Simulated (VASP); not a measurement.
# ZrHg (P4/mmm) in VASP: further runs

Runs on ZrHg. Level: PBEsol. Tasks: single point.

Program: VASP 6.6.1. These are calculated values, not measurements. Logs are shortened: lines on timing, memory, paths and dates and some standing lists are left out, and cuts for length are marked.

### Step 1. The cell of the first run

Symmetry: P4/mmm, No. 123, tetragonal system. Conventional cell: a = 3.026 Å, b = 3.026 Å, c = 4.202 Å, α = 90.00°, β = 90.00°, γ = 90.00°. Within 3.9 Å of Zr (site symmetry 4/mmm) lie 8 Hg at 3.00 Å and 4 Zr at 3.03 Å. Hg (site symmetry 4/mmm) has 8 Zr at 3.00 Å and 4 Hg at 3.03 Å within 3.9 Å.

### Step 2. Single point, PBEsol (19.24 Å³/atom)

The input, INCAR:

```
SYSTEM = ZrHg
PREC     = Accurate       ! precision mode
ENCUT    = 520            ! plane-wave cutoff, eV
EDIFF    = 1E-6           ! SCF threshold, eV
ISMEAR   = 0              ! smearing method
SIGMA    = 0.1            ! smearing width, eV
LREAL    = .FALSE.        ! projectors in reciprocal space
LASPH    = .TRUE.         ! aspherical terms in the spheres
NELM     = 60             ! most SCF steps
ALGO     = Fast           ! electronic algorithm
ISIF     = 2              ! what is computed and relaxed
LWAVE    = .FALSE.        ! write WAVECAR
LCHARG   = .TRUE.         ! write CHGCAR
GGA      = PS             ! functional
LELF     = .TRUE.         ! ELF
LVHAR    = .TRUE.       
NBANDS   = 19             ! bands
```

The input, KPOINTS:

```
regular mesh
0
G
  14 14 10
  0 0 0
```

The input, POSCAR:

```
ZrHg
1.0
    3.0262760177      0.0000000000      0.0000000000
    0.0000000000      3.0262760177      0.0000000000
    0.0000000000      0.0000000000      4.2024025742
Zr Hg
1 1
Direct
    0.5000000000      0.5000000000      0.5000000000
    0.0000000000      0.0000000000      0.0000000000
```

Potentials or basis: VASP PAW PBE potentials, release 64 (Zr_sv, Hg).

The run is started by

```
$ cat potpaw_PBE.64/Zr_sv/POTCAR potpaw_PBE.64/Hg/POTCAR > POTCAR
$ mpirun -np 1 vasp_std > vasp.out
```

OUTCAR:

```text
SYSTEM = ZrHg
   PREC = Accurate
   ENCUT = 520
   EDIFF = 1E-6
   ISMEAR = 0
   LREAL = .FALSE.
   LASPH = .TRUE.
   NELM = 60
   ISIF = 2
   GGA = PS

 ion  position               nearest neighbor table
   1  0.500  0.500  0.500-   2 3.00   2 3.00   2 3.00   2 3.00   2 3.00   2 3.00   2 3.00   2 3.00

   2  0.000  0.000  0.000-   1 3.00   1 3.00   1 3.00   1 3.00   1 3.00   1 3.00   1 3.00   1 3.00

  LATTYP: Found a simple tetragonal cell.
 ALAT       =     3.0262760177
 C/A-ratio  =     1.3886382305

  Lattice vectors:

 A1 = (   3.0262760177,   0.0000000000,   0.0000000000)
 A2 = (   0.0000000000,   3.0262760177,   0.0000000000)
 A3 = (   0.0000000000,   0.0000000000,   4.2024025742)

Analysis of symmetry for initial positions (statically):
=====================================================================
 Subroutine PRICEL returns:
 Original cell was already a primitive cell.

 Routine SETGRP: Setting up the symmetry group for a
 simple tetragonal supercell.

 Subroutine GETGRP returns: Found 16 space group operations
 (whereof 16 operations were pure point group operations)
 out of a pool of 16 trial point group operations.

The static configuration has the point symmetry D_4h.

Analysis of symmetry for dynamics (positions and initial velocities):
=====================================================================
 Subroutine PRICEL returns:
 Original cell was already a primitive cell.

 Routine SETGRP: Setting up the symmetry group for a
 simple tetragonal supercell.

 Subroutine GETGRP returns: Found 16 space group operations
 (whereof 16 operations were pure point group operations)
 out of a pool of 16 trial point group operations.

The dynamic configuration has the point symmetry D_4h.

 Subroutine INISYM returns: Found 16 space group operations
 (whereof 16 operations are pure point group operations),
 and found     1 'primitive' translations

----------------------------------------------------------------------------------------

                                     Primitive cell

  volume of cell :      38.4871

  direct lattice vectors                    reciprocal lattice vectors
     3.026276018  0.000000000  0.000000000     0.330439125  0.000000000  0.000000000
     0.000000000  3.026276018  0.000000000     0.000000000  0.330439125  0.000000000
     0.000000000  0.000000000  4.202402574     0.000000000  0.000000000  0.237959116

  length of vectors
     3.026276018  3.026276018  4.202402574     0.330439125  0.330439125  0.237959116

[... 79 lines left out ...]
   NELM   =     60;   NELMIN=  2; NELMDL= -5     # of ELM steps
   EDIFF  = 0.1E-05   stopping-criterion for ELM
   LREAL  =      F    real-space projection
   EDIFFG = 0.1E-04   stopping-criterion for IOM
   NSW    =      0    number of steps for IOM
   IBRION =     -1    ionic relax: 0-MD 1-quasi-New 2-CG
   NFREE  =      0    steps in history (QN), initial steepest desc. (CG)
   ISIF   =      2    stress and relaxation
   ISYM   =      2    0-nonsym 1-usesym 2-fastsym
   POTIM  = 0.5000    time-step for ionic-motion
   TEBEG  =    0.0;   TEEND  =   0.0 temperature during run
   PSTRESS=    0.0 pullay stress
   NELECT =      24.0000    total number of electrons
   NUPDOWN=      -1.0000    fix difference up-down
   EMIN   =  10.00;   EMAX   =-10.00  energy-range for DOS
   EFERMI =   0.00;   METHOD = LEGACY
   ISMEAR =     0;   SIGMA  =   0.10  broadening in eV -4-tet -1-fermi 0-gaus
   EFERMI_NEDOS =   21; number of points for ismear=-14 and -15
   IALGO  =     68    algorithm
   IMIX   =      4    mixing-type and parameters
     AMIX     =   0.40;   BMIX     =  1.00
     AMIX_MAG =   1.60;   BMIX_MAG =  1.00
  volume/ion in A,a.u.               =      19.24       129.86
  Fermi-wavevector in a.u.,A,eV,Ry     =   1.398643  2.643053 26.615763  1.956203
  Thomas-Fermi vector in A             =   2.521781
   LORBIT       =      0    0 simple, 1 ext, 2 COOP (PROOUT), +10 PAW based schemes
   GGA     = PS    functional components
   LHFCALC =     F    Hartree Fock is set to
   AEXX    =    0.0000 exact exchange contribution
   IVDW    =     0    specifies the selected vdW correction
   LEPSILON=     F    determine dielectric tensor
   LRPA    =     F    only Hartree local field effects (RPA)
 non-spin polarized calculation
 RMM-DIIS sequential band-by-band and
 Gauss-broadening in eV      SIGMA  =   0.10
  energy-cutoff  :      520.00
  volume of cell :       38.49
 maximum number of plane-waves:      1050
 NGX is ok and might be reduce to    24
   NGX = 11   NGY = 11   NGZ = 15

 number of electron      24.0000001 magnetization

 Free energy of the ion-electron system (eV)
  ---------------------------------------------------
  ext. energy  EPLUGINS =         0.00000000
  ---------------------------------------------------
  free energy    TOTEN  =       -10.18900988 eV

  energy without entropy =      -10.17902109  energy(sigma->0) =      -10.18401548

 E-fermi :   7.8936     XC(G=0): -12.1818

 val. band max:        7.8885386359   @ k =   0.5000   0.1429   0.1000
 cond. band min:       7.9012917597   @ k =   0.2857   0.0714   0.0000
 fundamental gap:      0.0127531238
 Fermi energy:         7.8935736670

 k-point     1 :       0.0000    0.0000    0.0000
  band No.  band energies     occupation
      1     -40.7898      2.00000
      2     -19.0210      2.00000
      3     -18.3862      2.00000
      4     -18.3862      2.00000
      5      -1.6211      2.00000
      6      -0.8847      2.00000
[... 505 lines left out ...]
      6      -0.1192      2.00000
[... 11 lines left out ...]
     18      16.6467      0.00000
     19      18.6591      0.00000

 [... further k-points ...]

------------------------ aborting loop because EDIFF is reached ----------------------------------------

  FORCE on cell =-STRESS in cart. coord.  units (eV):
  Direction    XX          YY          ZZ          XY          YZ          ZX
  --------------------------------------------------------------------------------------
  -------------------------------------------------------------------------------------
  Total        2.1088455      2.1088455      2.0927531      0.0000000      0.0000000      0.0000000
  in kB       87.7891028     87.7891028     87.1191939      0.0000000      0.0000000      0.0000000
  external PRESSURE =      87.5657999 kB  Pullay stress =       0.0000000 kB

 VOLUME and BASIS-vectors are now :
 -----------------------------------------------------------------------------
  energy-cutoff  :      520.00
  volume of cell :       38.49
      direct lattice vectors                 reciprocal lattice vectors
     3.026276018  0.000000000  0.000000000     0.330439125  0.000000000  0.000000000
     0.000000000  3.026276018  0.000000000     0.000000000  0.330439125  0.000000000
     0.000000000  0.000000000  4.202402574     0.000000000  0.000000000  0.237959116

 POSITION                                       TOTAL-FORCE (eV/Angst)
 -----------------------------------------------------------------------------------
      1.51314      1.51314      2.10120         0.000000      0.000000      0.000000
      0.00000      0.00000      0.00000         0.000000      0.000000      0.000000
 -----------------------------------------------------------------------------------
    total drift:                                0.000000      0.000000     -0.000000

  FREE ENERGIE OF THE ION-ELECTRON SYSTEM (eV)
  ---------------------------------------------------
  free  energy   TOTEN  =       -10.1890098753 eV

  energy  without entropy=      -10.1790210853  energy(sigma->0) =      -10.18401548
```

OSZICAR:

```text
N       E                     dE             d eps       ncg     rms          rms(c)
DAV:   1     0.205976048199E+03    0.20598E+03   -0.13255E+04  8352   0.128E+03
DAV:   2    -0.914690840269E+00   -0.20689E+03   -0.20123E+03  8792   0.362E+02
DAV:   3    -0.107298904970E+02   -0.98152E+01   -0.96991E+01 13780   0.695E+01
DAV:   4    -0.109476352097E+02   -0.21774E+00   -0.21694E+00  9822   0.746E+00
DAV:   5    -0.109520675810E+02   -0.44324E-02   -0.44319E-02 10671   0.858E-01    0.138E+01
RMM:   6    -0.102962100374E+02    0.65586E+00   -0.11535E+00  8527   0.813E+00    0.744E+00
RMM:   7    -0.101926927198E+02    0.10352E+00   -0.24761E-01  9340   0.302E+00    0.203E+00
RMM:   8    -0.101891564680E+02    0.35363E-02   -0.36956E-02 10635   0.109E+00    0.891E-01
RMM:   9    -0.101887063165E+02    0.45015E-03   -0.77768E-03 10856   0.769E-01    0.169E-01
RMM:  10    -0.101888715619E+02   -0.16525E-03   -0.25249E-03 12136   0.322E-01    0.930E-02
RMM:  11    -0.101889542221E+02   -0.82660E-04   -0.69334E-04 12414   0.163E-01    0.561E-02
RMM:  12    -0.101889875163E+02   -0.33294E-04   -0.27268E-04 12244   0.115E-01    0.319E-02
RMM:  13    -0.101889990471E+02   -0.11531E-04   -0.96096E-05 12058   0.595E-02    0.932E-03
RMM:  14    -0.101890045645E+02   -0.55174E-05   -0.37595E-05 10855   0.317E-02    0.845E-03
RMM:  15    -0.101890069949E+02   -0.24304E-05   -0.16742E-05  8494   0.176E-02    0.886E-03
RMM:  16    -0.101890081854E+02   -0.11905E-05   -0.88029E-06  8206   0.140E-02    0.139E-02
RMM:  17    -0.101890104038E+02   -0.22184E-05   -0.11480E-05 10459   0.275E-02    0.136E-02
RMM:  18    -0.101890098753E+02    0.52845E-06   -0.29824E-06  6260   0.105E-02
   1 F= -.10189010E+02 E0= -.10184015E+02  d E =-.998879E-02
```

Wall time 54 s (1 thread of Intel Xeon 6975P-C (Granite Rapids), shared host); peak memory 0.28 GiB.

Results:

```yaml
Free_energy: -10.1890 eV
Pressure: 8.8 GPa
Band_gap_on_the_k_mesh: zero (bands 12 and 13 overlap by 1.60 eV)
```

Levels at points of the mesh, in eV from the Fermi level:
```csv
k point,band 9,band 10,band 11,band 12,band 13,band 14,band 15,band 16
"(0.00, 0.00, 0.00)",-7.31,-6.77,-1.04,-0.75,1.26,3.68,3.68,4.91
"(0.50, 0.00, 0.00)",-7.11,-3.97,-3.50,-1.84,-0.76,1.93,3.45,6.88
"(0.50, 0.50, 0.00)",-6.06,-2.87,0.62,0.62,1.72,1.72,2.22,4.89
"(0.00, 0.00, 0.50)",-6.75,-6.62,-4.73,-1.40,0.94,2.20,2.20,4.80
"(0.50, 0.00, 0.50)",-7.25,-4.24,-1.57,-0.56,0.02,2.70,3.29,3.79
"(0.50, 0.50, 0.50)",-6.06,-3.14,-2.35,-2.35,0.43,2.87,6.65,7.55
```

Caveat: the cell stands under pressure; the PAW data sets were made with another functional, which shifts forces and pressure a little; spin-orbit coupling is left out, which moves the levels of the heavy elements.

### Step 3. Single point, PBEsol (19.86 Å³/atom)

This run uses another cell than the first one, of 19.86 Å³/atom.

The input, INCAR:

```
SYSTEM = ZrHg
  PREC = Accurate
  ENCUT = 520
  EDIFF = 1E-7
  ISMEAR = 0
  SIGMA = 0.1
  LREAL = .FALSE.
  LASPH = .TRUE.
  NELM = 80
  ALGO = Fast
  ISIF = 2
  LWAVE = .FALSE.
  LCHARG = .TRUE.
  GGA = PS
  LELF = .TRUE.
  LVHAR = .TRUE.
  NBANDS = 19
```

The input, KPOINTS:

```
Automatic mesh
0
G
  14 14 10
  0 0 0
```

The input, POSCAR:

```
ZrHg
1.0
    3.0653702089      0.0000000000      0.0000000000
    0.0000000000      3.0653702089      0.0000000000
    0.0000000000      0.0000000000      4.2266155081
Zr Hg
1 1
Direct
    0.5000000000      0.5000000000      0.5000000000
    0.0000000000      0.0000000000      0.0000000000
```

Potentials or basis: VASP PAW PBE potentials, release 64 (Zr_sv, Hg).

The run is started by

```
$ cat potpaw_PBE.64/Zr_sv/POTCAR potpaw_PBE.64/Hg/POTCAR > POTCAR
$ mpirun -np 1 vasp_std > vasp.out
```

Run time: 63 s. Hardware: 1 thread of Intel Xeon 6975P-C (Granite Rapids), shared host; peak memory 0.28 GiB.

The run converged. Its results:

| Quantity | Value |
| --- | --- |
| Free energy | -10.2392 eV |
| Pressure | 4.2 GPa |
| Band gap on the k mesh | zero (bands 12 and 13 overlap by 1.50 eV) |

Levels at points of the mesh, in eV from the Fermi level:
| k point | band 9 | band 10 | band 11 | band 12 | band 13 | band 14 | band 15 | band 16 |
| --- | --- | --- | --- | --- | --- | --- | --- | --- |
| (0.00, 0.00, 0.00) | -7.21 | -6.71 | -0.97 | -0.71 | 1.29 | 3.54 | 3.54 | 4.70 |
| (0.50, 0.00, 0.00) | -7.02 | -3.86 | -3.56 | -1.70 | -0.70 | 1.87 | 3.33 | 6.60 |
| (0.50, 0.50, 0.00) | -6.04 | -2.86 | 0.60 | 0.60 | 1.67 | 1.67 | 2.09 | 4.69 |
| (0.00, 0.00, 0.50) | -6.69 | -6.50 | -4.63 | -1.31 | 1.01 | 2.13 | 2.13 | 4.60 |
| (0.50, 0.00, 0.50) | -7.15 | -4.23 | -1.49 | -0.54 | -0.03 | 2.62 | 3.18 | 3.63 |
| (0.50, 0.50, 0.50) | -6.04 | -2.98 | -2.24 | -2.24 | 0.27 | 2.82 | 6.35 | 7.24 |

Caveat: the cell stands under pressure; the PAW data sets were made with another functional, which shifts forces and pressure a little; spin-orbit coupling is left out, which moves the levels of the heavy elements.
